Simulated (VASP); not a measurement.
# Ca7MnF16 (a cell with a defect) in VASP: relaxation of the atoms with PBE

Aim: the relaxation of the atoms of Ca7MnF16 (a cell with a defect) with PBE.

All numbers are computed with VASP 6.6.1; they aren't measurements. Logs are shortened: lines on timing, memory, paths and dates and some standing lists are left out, and cuts for length are marked.

## 1. The cell of the first run

The cell holds a defect, 24 atoms: a = 7.724 Å, b = 7.724 Å, c = 7.724 Å, α = 120.00°, β = 60.00°, γ = 120.00°.

## 2. Relaxation of the atoms, PBE, collinear spin, ferromagnetic start

Input file INCAR:

```
ALGO     = Normal         # electronic algorithm
EDIFF    = 1E-6           # SCF threshold, eV
EDIFFG   = -0.03          # ionic threshold
ENCUT    = 520            # plane-wave cutoff, eV
GGA      = PE             # functional
IBRION   = 2              # ionic algorithm
ISIF     = 2              # what is computed and relaxed
ISMEAR   = -1             # smearing method
ISPIN    = 2              # spin polarisation
KPAR     = 2            
LASPH    = T              # aspherical terms in the spheres
LCHARG   = F              # write CHGCAR
LMAXMIX  = 4              # l up to which the mixer works
LORBIT   = 11             # projections on sites
LREAL    = Auto         
LWAVE    = F              # write WAVECAR
MAGMOM   = 0 0 0 0 0 0 0 5 0 0 0 0 0 0 0 0 0 0 0 0 0 0 0 0 # initial moments
NCORE    = 2            
NELM     = 150            # most SCF steps
NSW      = 60             # ionic steps
PREC     = Accurate       # precision mode
SIGMA    = 0.01           # smearing width, eV
```

Input file KPOINTS:

```
k-points
0
Gamma
  2 2 2
```

Input file POSCAR:

```
Ca7MnF16
1.0
    5.4620000000      0.0000000000     -5.4620000000
    0.0000000000      5.4620000000      5.4620000000
    5.4620000000     -5.4620000000      0.0000000000
Ca Mn F
7 1 16
Direct
    0.5000000000      0.0000000000      0.5000000000
    0.5000000000      0.0000000000      0.0000000000
    0.0000000000      0.0000000000      0.5000000000
    0.5000000000      0.5000000000      0.5000000000
    0.5000000000      0.5000000000      0.0000000000
    0.0000000000      0.5000000000      0.5000000000
    0.0000000000      0.5000000000      0.0000000000
    0.0000000000      0.0000000000      0.0000000000
    0.8750000000      0.1250000000      0.8750000000
    0.8750000000      0.1250000000      0.3750000000
    0.3750000000      0.1250000000      0.8750000000
    0.8750000000      0.6250000000      0.8750000000
    0.3750000000      0.1250000000      0.3750000000
    0.8750000000      0.6250000000      0.3750000000
    0.3750000000      0.6250000000      0.8750000000
    0.3750000000      0.6250000000      0.3750000000
    0.6250000000      0.3750000000      0.6250000000
    0.6250000000      0.3750000000      0.1250000000
    0.1250000000      0.3750000000      0.6250000000
    0.6250000000      0.8750000000      0.6250000000
    0.1250000000      0.3750000000      0.1250000000
    0.6250000000      0.8750000000      0.1250000000
    0.1250000000      0.8750000000      0.6250000000
    0.1250000000      0.8750000000      0.1250000000
```

Potentials or basis: VASP PAW PBE potentials, release 64 (Ca_sv, Mn_pv, F).

On the command line:

```
$ cat potpaw_PBE.64/Ca_sv/POTCAR potpaw_PBE.64/Mn_pv/POTCAR potpaw_PBE.64/F/POTCAR > POTCAR
$ mpirun -np 4 vasp_std > vasp.out
```

OUTCAR:

```text
EDIFF = 1E-6
   EDIFFG = -0.03
   ENCUT = 520
   GGA = PE
   IBRION = 2
   ISIF = 2
   ISMEAR = -1
   ISPIN = 2
   LASPH = T
   LORBIT = 11
   LREAL = Auto
   NELM = 150
   NSW = 60
   PREC = Accurate

 ion  position               nearest neighbor table
   1  0.500  0.000  0.500-  10 2.37  11 2.37  13 2.37  16 2.37  17 2.37  20 2.37  22 2.37  23 2.37

   2  0.500  0.000  0.000-   9 2.37  11 2.37  13 2.37  15 2.37  18 2.37  20 2.37  22 2.37  24 2.37

   3  0.000  0.000  0.500-   9 2.37  10 2.37  13 2.37  14 2.37  19 2.37  20 2.37  23 2.37  24 2.37
[... 13 lines left out ...]
  11  0.375  0.125  0.875-   1 2.37   2 2.37   5 2.37   8 2.37
  12  0.875  0.625  0.875-   5 2.37   6 2.37   7 2.37   8 2.37
  13  0.375  0.125  0.375-   1 2.37   2 2.37   3 2.37   4 2.37
  14  0.875  0.625  0.375-   3 2.37   4 2.37   6 2.37   7 2.37
[... 8 lines left out ...]
  23  0.125  0.875  0.625-   1 2.37   3 2.37   6 2.37   8 2.37
  24  0.125  0.875  0.125-   2 2.37   3 2.37   7 2.37   8 2.37

  LATTYP: Found a face centered cubic cell.
 ALAT       =    10.9240000000

  Lattice vectors:

 A1 = (   0.0000000000,  -5.4620000000,  -5.4620000000)
 A2 = (   5.4620000000,   0.0000000000,  -5.4620000000)
 A3 = (   5.4620000000,  -5.4620000000,   0.0000000000)

Analysis of symmetry for initial positions (statically):
=====================================================================
 Subroutine PRICEL returns:
 Original cell was already a primitive cell.

 Routine SETGRP: Setting up the symmetry group for a
 face centered cubic supercell.

 Subroutine GETGRP returns: Found 48 space group operations
 (whereof 48 operations were pure point group operations)
 out of a pool of 48 trial point group operations.

The static configuration has the point symmetry O_h .

Analysis of symmetry for dynamics (positions and initial velocities):
=====================================================================
 Subroutine PRICEL returns:
 Original cell was already a primitive cell.

 Routine SETGRP: Setting up the symmetry group for a
 face centered cubic supercell.

 Subroutine GETGRP returns: Found 48 space group operations
 (whereof 48 operations were pure point group operations)
 out of a pool of 48 trial point group operations.

The dynamic configuration has the point symmetry O_h .

Analysis of structural, dynamic, and magnetic symmetry:
=====================================================================
 Subroutine PRICEL returns:
 Original cell was already a primitive cell.

 Routine SETGRP: Setting up the symmetry group for a
 face centered cubic supercell.

 Subroutine GETGRP returns: Found 48 space group operations
 (whereof 48 operations were pure point group operations)
 out of a pool of 48 trial point group operations.

The overall configuration has the point symmetry O_h .

 Subroutine INISYM returns: Found 48 space group operations
 (whereof 48 operations are pure point group operations),
 and found     1 'primitive' translations

----------------------------------------------------------------------------------------

                                     Primitive cell

  volume of cell :     325.9005

  direct lattice vectors                    reciprocal lattice vectors
     5.462000000  0.000000000 -5.462000000     0.091541560  0.091541560 -0.091541560
     0.000000000  5.462000000  5.462000000     0.091541560  0.091541560  0.091541560
     5.462000000 -5.462000000  0.000000000     0.091541560 -0.091541560  0.091541560

  length of vectors
     7.724434478  7.724434478  7.724434478     0.158554633  0.158554633  0.158554633

  position of ions in fractional coordinates (direct lattice)
     0.500000000  0.000000000  0.500000000
     0.500000000  0.000000000  0.000000000
     0.000000000  0.000000000  0.500000000
     0.500000000  0.500000000  0.500000000
     0.500000000  0.500000000  0.000000000
     0.000000000  0.500000000  0.500000000
[... 16 lines left out ...]
     0.125000000  0.875000000  0.625000000
     0.125000000  0.875000000  0.125000000

  ion indices of the primitive-cell ions
   primitive index   ion index
                 1           1
                 2           2
[... 45 lines left out ...]
 ===========================================

 Found      3 irreducible k-points:

 Following reciprocal coordinates:
            Coordinates               Weight
  0.000000  0.000000  0.000000      1.000000
  0.500000  0.000000  0.000000      4.000000
  0.500000  0.500000  0.000000      3.000000
   k-points           NKPTS =      3   k-points in BZ     NKDIM =      3   number of bands    NBANDS=    120
   number of dos      NEDOS =    301   number of ions     NIONS =     24
   total plane-waves  NPLWV = 216000
   dimension x,y,z NGX =    60 NGY =   60 NGZ =   60
   dimension x,y,z NGXF=   120 NGYF=  120 NGZF=  120
   ions per type =               7   1  16
   NGX,Y,Z   is equivalent  to a cutoff of  12.91, 12.91, 12.91 a.u.
   NGXF,Y,Z  is equivalent  to a cutoff of  25.83, 25.83, 25.83 a.u.
 SYSTEM =  unknown system
   PREC   = accura    normal or accurate (medium, high low for compatibility)
   ISTART =      0    job   : 0-new  1-cont  2-samecut
   ICHARG =      2    charge: 1-file 2-atom 10-const
   ISPIN  =      2    spin polarized calculation?
   LNONCOLLINEAR =      F non collinear calculations
   LSORBIT =      F    spin-orbit coupling
   LASPH  =      T    aspherical Exc in radial PAW
   ENCUT  =  520.0 eV  38.22 Ry    6.18 a.u.  14.36 14.36 14.36*2*pi/ulx,y,z
   NELM   =    150;   NELMIN=  2; NELMDL= -5     # of ELM steps
   EDIFF  = 0.1E-05   stopping-criterion for ELM
   LREAL  =      T    real-space projection
   EDIFFG = -.3E-01   stopping-criterion for IOM
   NSW    =     60    number of steps for IOM
   IBRION =      2    ionic relax: 0-MD 1-quasi-New 2-CG
   NFREE  =      1    steps in history (QN), initial steepest desc. (CG)
   ISIF   =      2    stress and relaxation
   ISYM   =      2    0-nonsym 1-usesym 2-fastsym
   POTIM  = 0.5000    time-step for ionic-motion
   TEBEG  =    0.0;   TEEND  =   0.0 temperature during run
   PSTRESS=    0.0 pullay stress
   NELECT =     195.0000    total number of electrons
   NUPDOWN=      -1.0000    fix difference up-down
   EMIN   =  10.00;   EMAX   =-10.00  energy-range for DOS
   EFERMI =   0.00;   METHOD = LEGACY
   ISMEAR =    -1;   SIGMA  =   0.01  broadening in eV -4-tet -1-fermi 0-gaus
   EFERMI_NEDOS =   21; number of points for ismear=-14 and -15
   IALGO  =     38    algorithm
   IMIX   =      4    mixing-type and parameters
     AMIX     =   0.40;   BMIX     =  1.00
     AMIX_MAG =   1.60;   BMIX_MAG =  1.00
  volume/ion in A,a.u.               =      13.58        91.64
  Fermi-wavevector in a.u.,A,eV,Ry     =   1.379509  2.606895 25.892516  1.903046
  Thomas-Fermi vector in A             =   2.504472
   LORBIT       =     11    0 simple, 1 ext, 2 COOP (PROOUT), +10 PAW based schemes
   GGA     = PE    functional components
   LHFCALC =     F    Hartree Fock is set to
   AEXX    =    0.0000 exact exchange contribution
   IVDW    =     0    specifies the selected vdW correction
   LEPSILON=     F    determine dielectric tensor
   LRPA    =     F    only Hartree local field effects (RPA)
 conjugate gradient relaxation of ions
 spin polarized calculation
  energy-cutoff  :      520.00
  volume of cell :      325.90
 maximum number of plane-waves:      8801
 NGX is ok and might be reduce to    60
   NGX = 29   NGY = 29   NGZ = 29

--------------------------------------- Ionic step        1  -------------------------------------------

 number of electron     194.9999907 magnetization       5.0000004

 Free energy of the ion-electron system (eV)
  ---------------------------------------------------
  ext. energy  EPLUGINS =         0.00000000
  ---------------------------------------------------
  free energy    TOTEN  =      -140.66541059 eV

  energy without entropy =     -140.66541059  energy(sigma->0) =     -140.66541059

------------------------ aborting loop because EDIFF is reached ----------------------------------------

  FORCE on cell =-STRESS in cart. coord.  units (eV):
  Direction    XX          YY          ZZ          XY          YZ          ZX
  --------------------------------------------------------------------------------------
  -------------------------------------------------------------------------------------
  Total        1.9620695      1.9620695      1.9620695     -0.0000000      0.0000000      0.0000000
  in kB        9.6458362      9.6458362      9.6458362     -0.0000000      0.0000000      0.0000000
  external PRESSURE =       9.6458362 kB  Pullay stress =       0.0000000 kB
[... 277 lines left out ...]
--------------------------------------- Ionic step        6  -------------------------------------------

 number of electron     195.0000001 magnetization       5.0000005

 Free energy of the ion-electron system (eV)
  ---------------------------------------------------
  ext. energy  EPLUGINS =         0.00000000
  ---------------------------------------------------
  free energy    TOTEN  =      -140.76145361 eV

  energy without entropy =     -140.76145361  energy(sigma->0) =     -140.76145361

 E-fermi :   1.7551     XC(G=0):  -9.6374

 val. band max:        1.3885593233   @ k =   0.5000   0.5000   0.0000
 cond. band min:       5.0222075098   @ k =   0.0000   0.0000   0.0000
 fundamental gap:      3.6336481864
 Fermi energy:         1.7551015965

 spin component 1

 k-point     1 :       0.0000    0.0000    0.0000
  band No.  band energies     occupation
      1     -47.3789      1.00000
      2     -47.3789      1.00000
      3     -47.3789      1.00000
      4     -37.1286      1.00000
      5     -36.9910      1.00000
      6     -36.9705      1.00000
[... 325 lines left out ...]
    108       7.8268      0.00000
    109       8.1936      0.00000
 Fermi energy:         1.7551015965

 spin component 2

 k-point     1 :       0.0000    0.0000    0.0000
  band No.  band energies     occupation
      1     -42.3745      1.00000
      2     -42.3745      1.00000
      3     -42.3745      1.00000
      4     -37.1285      1.00000
      5     -36.9901      1.00000
      6     -36.9696      1.00000
[... 325 lines left out ...]
    108       8.0403      0.00000
    109       8.2386      0.00000
 [bands above 109 left out]

------------------------ aborting loop because EDIFF is reached ----------------------------------------

  FORCE on cell =-STRESS in cart. coord.  units (eV):
  Direction    XX          YY          ZZ          XY          YZ          ZX
  --------------------------------------------------------------------------------------
  -------------------------------------------------------------------------------------
  Total        1.6452808      1.6452808      1.6452808      0.0000000      0.0000000      0.0000000
  in kB        8.0884543      8.0884543      8.0884543      0.0000000      0.0000000      0.0000000
  external PRESSURE =       8.0884543 kB  Pullay stress =       0.0000000 kB
[... 39 lines left out ...]
  FREE ENERGIE OF THE ION-ELECTRON SYSTEM (eV)
  ---------------------------------------------------
  free  energy   TOTEN  =      -140.7614536136 eV

  energy  without entropy=     -140.7614536136  energy(sigma->0) =     -140.76145361

 reached required accuracy - stopping structural energy minimisation

 total charge

# of ion       s       p       d       tot
------------------------------------------
    1        2.020   5.869   0.212   8.101
    2        2.020   5.869   0.212   8.101
    3        2.020   5.869   0.212   8.101
    4        2.020   5.868   0.209   8.096
    5        2.020   5.869   0.212   8.101
    6        2.020   5.869   0.212   8.101
[... 16 lines left out ...]
   23        1.734   4.376   0.000   6.110
   24        1.734   4.376   0.000   6.110
--------------------------------------------------
tot         42.012 117.308   6.375 165.694

 magnetization (x)

# of ion       s       p       d       tot
------------------------------------------
    1        0.000   0.000   0.001   0.001
    2        0.000   0.000   0.001   0.001
    3        0.000   0.000   0.001   0.001
    4       -0.000   0.000   0.000   0.000
    5        0.000   0.000   0.001   0.001
    6        0.000   0.000   0.001   0.001
[... 16 lines left out ...]
   23        0.002   0.017   0.000   0.019
   24        0.002   0.017   0.000   0.019
--------------------------------------------------
tot          0.033   0.156   4.582   4.770
```

Run time: 11 min. Hardware: 4 MPI ranks of Intel Xeon Platinum 8488C (Sapphire Rapids), shared host; peak memory 0.48 GiB.

What came out:

```
Free energy                                           : -140.7615 eV
Energy gained by relaxing                             : 4.0 meV/atom
Ionic steps                                           : 6
Pressure after relaxing                               : 0.8 GPa
Largest force after relaxing                          : 0.021 eV/Å
Band gap on the k mesh                                : 3.63 eV
Net moment                                            : 5.00 μB per cell
Site moments                                          : Ca +0.00; Mn +4.61; F +0.02, +0.00 (each value once) μB
Valence electrons inside the program's atomic spheres : Ca 8.10; Mn 11.12; F 6.11, 6.12 (each value once)
```

Forces on the atoms (eV/Å):
```
Ca   0.000  0.000  0.000
Ca   0.000  0.000  0.000
Ca   0.000  0.000  0.000
Ca   0.000  0.000  0.000
Ca   0.000  0.000  0.000
Ca   0.000  0.000  0.000
Ca   0.000  0.000  0.000
Mn   0.000  0.000  0.000
F    0.001 -0.001 -0.001
F   -0.001  0.001 -0.001
F   -0.001 -0.001  0.001
F    0.001  0.001  0.001
F    0.012  0.012  0.012
F   -0.012 -0.012  0.012
F   -0.012  0.012 -0.012
F    0.012 -0.012 -0.012
F   -0.012  0.012  0.012
F    0.012 -0.012  0.012
F    0.012  0.012 -0.012
F   -0.012 -0.012 -0.012
F   -0.001 -0.001 -0.001
F    0.001  0.001 -0.001
F    0.001 -0.001  0.001
F   -0.001  0.001  0.001
```

Step by step:
```tsv
step	energy change (eV)	largest force (eV/Å)	pressure (GPa)
1	0.0000	0.4355	0.96
2	-0.0588	0.2678	0.85
3	-0.0942	0.0631	0.80
4	-0.0943	0.0616	0.80
5	-0.0957	0.0328	0.80
6	-0.0960	0.0206	0.81
```

Final structure:
```xyz
24
Lattice="5.4620 0.0000 -5.4620 0.0000 5.4620 5.4620 5.4620 -5.4620 0.0000" Properties=species:S:1:pos:R:3 pbc="T T T"
Ca    5.4620   -2.7310   -2.7310
Ca    2.7310    0.0000   -2.7310
Ca    2.7310   -2.7310    0.0000
Ca    5.4620    0.0000    0.0000
Ca    2.7310    2.7310    0.0000
Ca    2.7310    0.0000    2.7310
Ca    0.0000    2.7310    2.7310
Mn    0.0000    0.0000    0.0000
F     9.5898   -4.1278   -4.1278
F     6.7962   -1.3342   -4.1278
F     6.7962   -4.1278   -1.3342
F     9.5898   -1.3342   -1.3342
F     4.0893   -1.3727   -1.3727
F     6.8347    1.3727   -1.3727
F     6.8347   -1.3727    1.3727
F     4.0893    1.3727    1.3727
F     6.8347   -1.3727   -1.3727
F     4.0893    1.3727   -1.3727
F     4.0893   -1.3727    1.3727
F     6.8347    1.3727    1.3727
F     1.3342    1.3342    1.3342
F     4.1278    4.1278    1.3342
F     4.1278    1.3342    4.1278
F     1.3342    4.1278    4.1278
```

Levels at points of the mesh, in eV from the valence-band top:
Spin up:
```tsv
k point	band 96	band 97	band 98	band 99	band 100	band 101	band 102	band 103	band 104	band 105
(0.00, 0.00, 0.00)	-0.76	-0.76	-0.03	-0.03	-0.03	4.33	5.66	5.94	5.94	6.79
(0.50, 0.00, 0.00)	-0.74	-0.74	-0.01	-0.01	0.00	5.37	5.96	6.17	6.17	6.17
(0.50, 0.50, 0.00)	-0.75	-0.73	-0.01	0.00	0.00	5.70	5.96	6.22	6.24	6.39
```
Spin down:
```tsv
k point	band 91	band 92	band 93	band 94	band 95	band 96	band 97	band 98	band 99	band 100
(0.00, 0.00, 0.00)	-2.56	-2.56	-2.30	-2.26	-2.26	3.63	3.63	4.15	4.15	4.15
(0.50, 0.00, 0.00)	-2.66	-2.66	-2.64	-2.57	-2.57	3.65	3.65	4.15	4.17	4.17
(0.50, 0.50, 0.00)	-2.49	-2.49	-2.48	-2.36	-2.36	3.64	3.66	4.13	4.18	4.18
```

Caveat: the k points lie up to 0.50 Å⁻¹ apart.
